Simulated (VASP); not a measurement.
# ZrNbB4 (P6/mmm) in VASP: a series of runs

ZrNbB4 is run at these levels: PBEsol+D3(BJ), BLYP+D3(BJ), PBEsol; tasks: single point, relaxation of cell and atoms.

Everything below comes from runs of VASP 6.6.1. Logs are shortened: lines on timing, memory, paths and dates and some standing lists are left out, and cuts for length are marked.

## Step 1: The cell of the first run

It takes space group P6/mmm (No. 191, hexagonal). Conventional cell: a = 3.103 Å, b = 3.103 Å, c = 6.707 Å, α = 90.00°, β = 90.00°, γ = 120.00°. Zr (site symmetry 6/mmm) has 12 B at 2.49 Å and 6 Zr at 3.10 Å within 3.3 Å. Within 3.2 Å of Nb (site symmetry 6/mmm) lie 12 B at 2.42 Å and 6 Nb at 3.10 Å. Within 2.4 Å of B (site symmetry 3m) lie 3 B at 1.79 Å.

## Step 2: Single point, PBEsol+D3(BJ)

Contents of INCAR:

```
ALGO = Normal
EDIFF = 1E-6
ENCUT = 520
GGA = PS
ISIF = 2
ISMEAR = 1
IVDW = 12
LASPH = T
LCHARG = F
LREAL = F
LWAVE = F
NBANDS = 28
NELM = 60
PREC = Accurate
SIGMA = 0.15
```

Contents of KPOINTS:

```
k-points
0
Gamma
  8 8 3
```

Contents of POSCAR:

```
ZrNbB4
1.0
    3.1027628557      0.0000000000      0.0000000000
   -1.5513814279      2.6870714550      0.0000000000
    0.0000000000      0.0000000000      6.7068456128
Zr Nb B
1 1 4
Direct
    0.0000000000      0.0000000000      0.5000000000
    0.0000000000      0.0000000000      0.0000000000
    0.3333333333      0.6666666667      0.7579796174
    0.3333333333      0.6666666667      0.2420203826
    0.6666666667      0.3333333333      0.7579796174
    0.6666666667      0.3333333333      0.2420203826
```

Potentials or basis: VASP PAW PBE potentials, release 64 (Zr_sv, Nb_sv, B).

Launch:

```sh
> cat potpaw_PBE.64/Zr_sv/POTCAR potpaw_PBE.64/Nb_sv/POTCAR potpaw_PBE.64/B/POTCAR > POTCAR
> mpirun -np 1 vasp_std > vasp.out
```

OUTCAR:

```text
EDIFF = 1E-6
   ENCUT = 520
   GGA = PS
   ISIF = 2
   ISMEAR = 1
   IVDW = 12
   LASPH = T
   LREAL = F
   NELM = 60
   PREC = Accurate
 IVDW          = 12

 ion  position               nearest neighbor table
   1  0.000  0.000  0.500-   3 2.49   4 2.49   5 2.49   6 2.49   5 2.49   6 2.49   3 2.49   4 2.49
                             5 2.49   6 2.49   3 2.49   4 2.49   2 3.35   2 3.35
   2  0.000  0.000  0.000-   3 2.42   4 2.42   5 2.42   6 2.42   5 2.42   6 2.42   3 2.42   4 2.42
                             5 2.42   6 2.42   3 2.42   4 2.42   1 3.35   1 3.35
   3  0.333  0.667  0.758-   5 1.79   5 1.79   5 1.79   2 2.42   2 2.42   2 2.42   1 2.49   1 2.49
                             1 2.49
   4  0.333  0.667  0.242-   6 1.79   6 1.79   6 1.79   2 2.42   2 2.42   2 2.42   1 2.49   1 2.49
                             1 2.49
   5  0.667  0.333  0.758-   3 1.79   3 1.79   3 1.79   2 2.42   2 2.42   2 2.42   1 2.49   1 2.49
                             1 2.49
   6  0.667  0.333  0.242-   4 1.79   4 1.79   4 1.79   2 2.42   2 2.42   2 2.42   1 2.49   1 2.49
                             1 2.49

  LATTYP: Found a hexagonal cell.
 ALAT       =     3.1027628557
 C/A-ratio  =     2.1615720971

  Lattice vectors:

 A1 = (   3.1027628557,   0.0000000000,   0.0000000000)
 A2 = (  -1.5513814279,   2.6870714550,   0.0000000000)
 A3 = (   0.0000000000,   0.0000000000,   6.7068456128)

Analysis of symmetry for initial positions (statically):
=====================================================================
 Subroutine PRICEL returns:
 Original cell was already a primitive cell.

 Routine SETGRP: Setting up the symmetry group for a
 hexagonal supercell.

 Subroutine GETGRP returns: Found 24 space group operations
 (whereof 24 operations were pure point group operations)
 out of a pool of 24 trial point group operations.

The static configuration has the point symmetry D_6h.

Analysis of symmetry for dynamics (positions and initial velocities):
=====================================================================
 Subroutine PRICEL returns:
 Original cell was already a primitive cell.

 Routine SETGRP: Setting up the symmetry group for a
 hexagonal supercell.

 Subroutine GETGRP returns: Found 24 space group operations
 (whereof 24 operations were pure point group operations)
 out of a pool of 24 trial point group operations.

The dynamic configuration has the point symmetry D_6h.

 Subroutine INISYM returns: Found 24 space group operations
 (whereof 24 operations are pure point group operations),
 and found     1 'primitive' translations

----------------------------------------------------------------------------------------

                                     Primitive cell

  volume of cell :      55.9173

  direct lattice vectors                    reciprocal lattice vectors
     3.102762856  0.000000000  0.000000000     0.322293403  0.186076183  0.000000000
    -1.551381428  2.687071455  0.000000000     0.000000000  0.372152366  0.000000000
     0.000000000  0.000000000  6.706845613     0.000000000  0.000000000  0.149101389

  length of vectors
     3.102762856  3.102762856  6.706845613     0.372152366  0.372152366  0.149101389

  position of ions in fractional coordinates (direct lattice)
     0.000000000  0.000000000  0.500000000
     0.000000000  0.000000000  0.000000000
     0.333333333  0.666666667  0.757979617
     0.333333333  0.666666667  0.242020383
     0.666666667  0.333333333  0.757979617
     0.666666667  0.333333333  0.242020383

  ion indices of the primitive-cell ions
   primitive index   ion index
                 1           1
                 2           2
                 3           3
                 4           4
                 5           5
                 6           6

----------------------------------------------------------------------------------------

 KPOINTS: k-points

Automatic generation of k-mesh.
 Grid dimensions read from file:
 generate k-points for:    8    8    3

 Generating k-lattice:

  Cartesian coordinates                     Fractional coordinates (reciprocal lattice)
     0.040286675  0.023259523  0.000000000     0.125000000  0.000000000  0.000000000
     0.000000000  0.046519046  0.000000000     0.000000000  0.125000000  0.000000000
     0.000000000  0.000000000  0.049700463     0.000000000  0.000000000  0.333333333

  Length of vectors
     0.046519046  0.046519046  0.049700463

  Shift w.r.t. Gamma in fractional coordinates (k-lattice)
     0.000000000  0.000000000  0.000000000

 Subroutine IBZKPT returns following result:
 ===========================================

 Found     20 irreducible k-points:

 Following reciprocal coordinates:
            Coordinates               Weight
  0.000000  0.000000  0.000000      1.000000
  0.125000  0.000000  0.000000      6.000000
  0.250000  0.000000  0.000000      6.000000
  0.375000  0.000000  0.000000      6.000000
  0.500000  0.000000  0.000000      3.000000
  0.125000  0.125000  0.000000      6.000000
[... 12 lines left out ...]
  0.250000  0.250000  0.333333     12.000000
  0.375000  0.250000  0.333333     12.000000
   k-points           NKPTS =     20   k-points in BZ     NKDIM =     20   number of bands    NBANDS=     28
   number of dos      NEDOS =    301   number of ions     NIONS =      6
   total plane-waves  NPLWV =  28800
   dimension x,y,z NGX =    24 NGY =   24 NGZ =   50
   dimension x,y,z NGXF=    48 NGYF=   48 NGZF=  100
   ions per type =               1   1   4
   NGX,Y,Z   is equivalent  to a cutoff of  12.86, 12.86, 12.39 a.u.
   NGXF,Y,Z  is equivalent  to a cutoff of  25.72, 25.72, 24.79 a.u.
 SYSTEM =  unknown system
   PREC   = accura    normal or accurate (medium, high low for compatibility)
   ISTART =      0    job   : 0-new  1-cont  2-samecut
   ICHARG =      2    charge: 1-file 2-atom 10-const
   ISPIN  =      1    spin polarized calculation?
   LNONCOLLINEAR =      F non collinear calculations
   LSORBIT =      F    spin-orbit coupling
   LASPH  =      T    aspherical Exc in radial PAW
   ENCUT  =  520.0 eV  38.22 Ry    6.18 a.u.   5.77  5.77 12.47*2*pi/ulx,y,z
   NELM   =     60;   NELMIN=  2; NELMDL= -5     # of ELM steps
   EDIFF  = 0.1E-05   stopping-criterion for ELM
   LREAL  =      F    real-space projection
   EDIFFG = 0.1E-04   stopping-criterion for IOM
   NSW    =      0    number of steps for IOM
   IBRION =     -1    ionic relax: 0-MD 1-quasi-New 2-CG
   NFREE  =      0    steps in history (QN), initial steepest desc. (CG)
   ISIF   =      2    stress and relaxation
   ISYM   =      2    0-nonsym 1-usesym 2-fastsym
   POTIM  = 0.5000    time-step for ionic-motion
   TEBEG  =    0.0;   TEEND  =   0.0 temperature during run
   PSTRESS=    0.0 pullay stress
   NELECT =      37.0000    total number of electrons
   NUPDOWN=      -1.0000    fix difference up-down
   EMIN   =  10.00;   EMAX   =-10.00  energy-range for DOS
   EFERMI =   0.00;   METHOD = LEGACY
   ISMEAR =     1;   SIGMA  =   0.15  broadening in eV -4-tet -1-fermi 0-gaus
   EFERMI_NEDOS =   21; number of points for ismear=-14 and -15
   IALGO  =     38    algorithm
   IMIX   =      4    mixing-type and parameters
     AMIX     =   0.40;   BMIX     =  1.00
     AMIX_MAG =   1.60;   BMIX_MAG =  1.00
  volume/ion in A,a.u.               =       9.32        62.89
  Fermi-wavevector in a.u.,A,eV,Ry     =   1.426571  2.695828 27.689279  2.035105
  Thomas-Fermi vector in A             =   2.546834
   LORBIT       =      0    0 simple, 1 ext, 2 COOP (PROOUT), +10 PAW based schemes
   GGA     = PS    functional components
   LHFCALC =     F    Hartree Fock is set to
   AEXX    =    0.0000 exact exchange contribution
   IVDW    =    12    specifies the selected vdW correction
   LEPSILON=     F    determine dielectric tensor
   LRPA    =     F    only Hartree local field effects (RPA)
 non-spin polarized calculation
 Methfessel and Paxton  Order N= 1 SIGMA  =   0.15
  energy-cutoff  :      520.00
  volume of cell :       55.92
 maximum number of plane-waves:      1518
 NGX is ok and might be reduce to    24
   NGX = 11   NGY = 11   NGZ = 25

 number of electron      37.0000000 magnetization

 Free energy of the ion-electron system (eV)
  ---------------------------------------------------
  ext. energy  EPLUGINS =         0.00000000
  ---------------------------------------------------
  free energy    TOTEN  =       -53.82652039 eV

  energy without entropy =      -53.82722296  energy(sigma->0) =      -53.82675458

 E-fermi :  12.0889     XC(G=0): -13.0547

 val. band max:       12.0832692754   @ k =   0.2500   0.2500   0.3333
 cond. band min:      12.1806114747   @ k =   0.1250   0.0000   0.0000
 fundamental gap:      0.0973421993
 Fermi energy:        12.0888970508

 k-point     1 :       0.0000    0.0000    0.0000
  band No.  band energies     occupation
      1     -43.4781      2.00000
      2     -36.5420      2.00000
      3     -19.8677      2.00000
      4     -19.2589      2.00000
      5     -19.2589      2.00000
      6     -15.0964      2.00000
[... 20 lines left out ...]
     27      16.3385      0.00000
     28      16.7141      0.00000

 k-point     2 :       0.1250    0.0000    0.0000
  band No.  band energies     occupation
      1     -43.4651      2.00000
      2     -36.5198      2.00000
      3     -19.8446      2.00000
      4     -19.3730      2.00000
      5     -19.2843      2.00000
      6     -15.0577      2.00000
[... 20 lines left out ...]
     27      17.5416      0.00000
     28      17.8598      0.00000

 k-point     3 :       0.2500    0.0000    0.0000
  band No.  band energies     occupation
      1     -43.4335      2.00000
      2     -36.4656      2.00000
      3     -19.7884      2.00000
      4     -19.6404      2.00000
      5     -19.3449      2.00000
      6     -14.9624      2.00000
[... 20 lines left out ...]
     27      18.4593      0.00000
     28      18.8385      0.00000

 k-point     4 :       0.3750    0.0000    0.0000
  band No.  band energies     occupation
      1     -43.4017      2.00000
      2     -36.4108      2.00000
      3     -19.8976      2.00000
      4     -19.7315      2.00000
      5     -19.4047      2.00000
      6     -15.1223      2.00000
[... 20 lines left out ...]
     27      18.5996      0.00000
     28      18.8619      0.00000

 k-point     5 :       0.5000    0.0000    0.0000
  band No.  band energies     occupation
      1     -43.3885      2.00000
      2     -36.3878      2.00000
      3     -20.0015      2.00000
      4     -19.7078      2.00000
      5     -19.4292      2.00000
      6     -15.2794      2.00000
[... 20 lines left out ...]
     27      18.1763      0.00000
     28      18.4885      0.00000

 k-point     6 :       0.1250    0.1250    0.0000
  band No.  band energies     occupation
      1     -43.4428      2.00000
      2     -36.4816      2.00000
      3     -19.8049      2.00000
      4     -19.5505      2.00000
      5     -19.3404      2.00000
      6     -14.9905      2.00000
[... 339 lines left out ...]
      5     -19.4289      2.00000
      6     -14.9490      2.00000
[... 20 lines left out ...]
     27      18.0572      0.00000
     28      18.5170      0.00000

 k-point    18 :       0.3750    0.1250    0.3333
  band No.  band energies     occupation
      1     -43.3885      2.00000
      2     -36.3879      2.00000
      3     -19.9438      2.00000
      4     -19.7042      2.00000
      5     -19.4919      2.00000
      6     -15.1922      2.00000
[... 20 lines left out ...]
     27      18.3898      0.00000
     28      19.3873      0.00000

 k-point    19 :       0.2500    0.2500    0.3333
  band No.  band energies     occupation
      1     -43.3885      2.00000
      2     -36.3880      2.00000
      3     -19.8630      2.00000
      4     -19.7043      2.00000
      5     -19.5779      2.00000
      6     -15.0680      2.00000
[... 20 lines left out ...]
     27      18.4938      0.00000
     28      18.7142      0.00000

 k-point    20 :       0.3750    0.2500    0.3333
  band No.  band energies     occupation
      1     -43.3792      2.00000
      2     -36.3717      2.00000
      3     -19.8679      2.00000
      4     -19.6877      2.00000
      5     -19.6674      2.00000
      6     -15.0749      2.00000
[... 20 lines left out ...]
     27      18.8097      0.00000
     28      20.1224      0.00000

------------------------ aborting loop because EDIFF is reached ----------------------------------------

 Edisp (eV)   -2.40671

 E8    (eV) :    -1.5922

  FORCE on cell =-STRESS in cart. coord.  units (eV):
  Direction    XX          YY          ZZ          XY          YZ          ZX
  --------------------------------------------------------------------------------------
  -------------------------------------------------------------------------------------
  Total       0.06644     0.06644     0.02036    -0.00000    -0.00000     0.00000
  in kB       1.90365     1.90365     0.58332    -0.00000    -0.00000     0.00000
  external pressure =        1.46 kB  Pullay stress =        0.00 kB

 VOLUME and BASIS-vectors are now :
 -----------------------------------------------------------------------------
  energy-cutoff  :      520.00
  volume of cell :       55.92
      direct lattice vectors                 reciprocal lattice vectors
     3.102762856  0.000000000  0.000000000     0.322293403  0.186076183  0.000000000
    -1.551381428  2.687071455  0.000000000     0.000000000  0.372152366  0.000000000
     0.000000000  0.000000000  6.706845613     0.000000000  0.000000000  0.149101389

 POSITION                                       TOTAL-FORCE (eV/Angst)
 -----------------------------------------------------------------------------------
      0.00000      0.00000      3.35342         0.000000     -0.000000      0.000000
      0.00000      0.00000      0.00000         0.000000     -0.000000      0.000000
     -0.00000      1.79138      5.08365        -0.000000     -0.000000      0.015011
     -0.00000      1.79138      1.62319        -0.000000      0.000000     -0.015011
      1.55138      0.89569      5.08365         0.000000     -0.000000      0.015011
      1.55138      0.89569      1.62319         0.000000     -0.000000     -0.015011
 -----------------------------------------------------------------------------------
    total drift:                               -0.000000      0.000000      0.000000

  FREE ENERGIE OF THE ION-ELECTRON SYSTEM (eV)
  ---------------------------------------------------
  free  energy   TOTEN  =       -56.2332317734 eV

  energy  without entropy=      -56.2339343432  energy(sigma->0) =      -56.23346596
```

It took 13 s on 1 thread of Intel Xeon 6975P-C (Granite Rapids), shared host; peak memory 0.2 GiB.

Results:

| Item | Value |
| --- | --- |
| Free energy | -56.2332 eV |
| Pressure | 0.1 GPa |
| Largest force | 0.015 eV/Å |
| Dispersion energy per atom | -0.401 eV |

Forces in eV/Å, atoms in the order of the input:
```
Zr   0.000  0.000  0.000
Nb   0.000  0.000  0.000
B    0.000  0.000  0.015
B    0.000  0.000 -0.015
B    0.000  0.000  0.015
B    0.000  0.000 -0.015
```

Stress tensor (GPa, compression positive):
```
0.19 0.00 0.00
0.00 0.19 0.00
0.00 0.00 0.06
```

Caveat: the PAW data sets were made with another functional, which shifts forces and pressure a little; pairwise dispersion overbinds metals, which lowers pressure and volume.

(Part 1 of 2 ends here.)
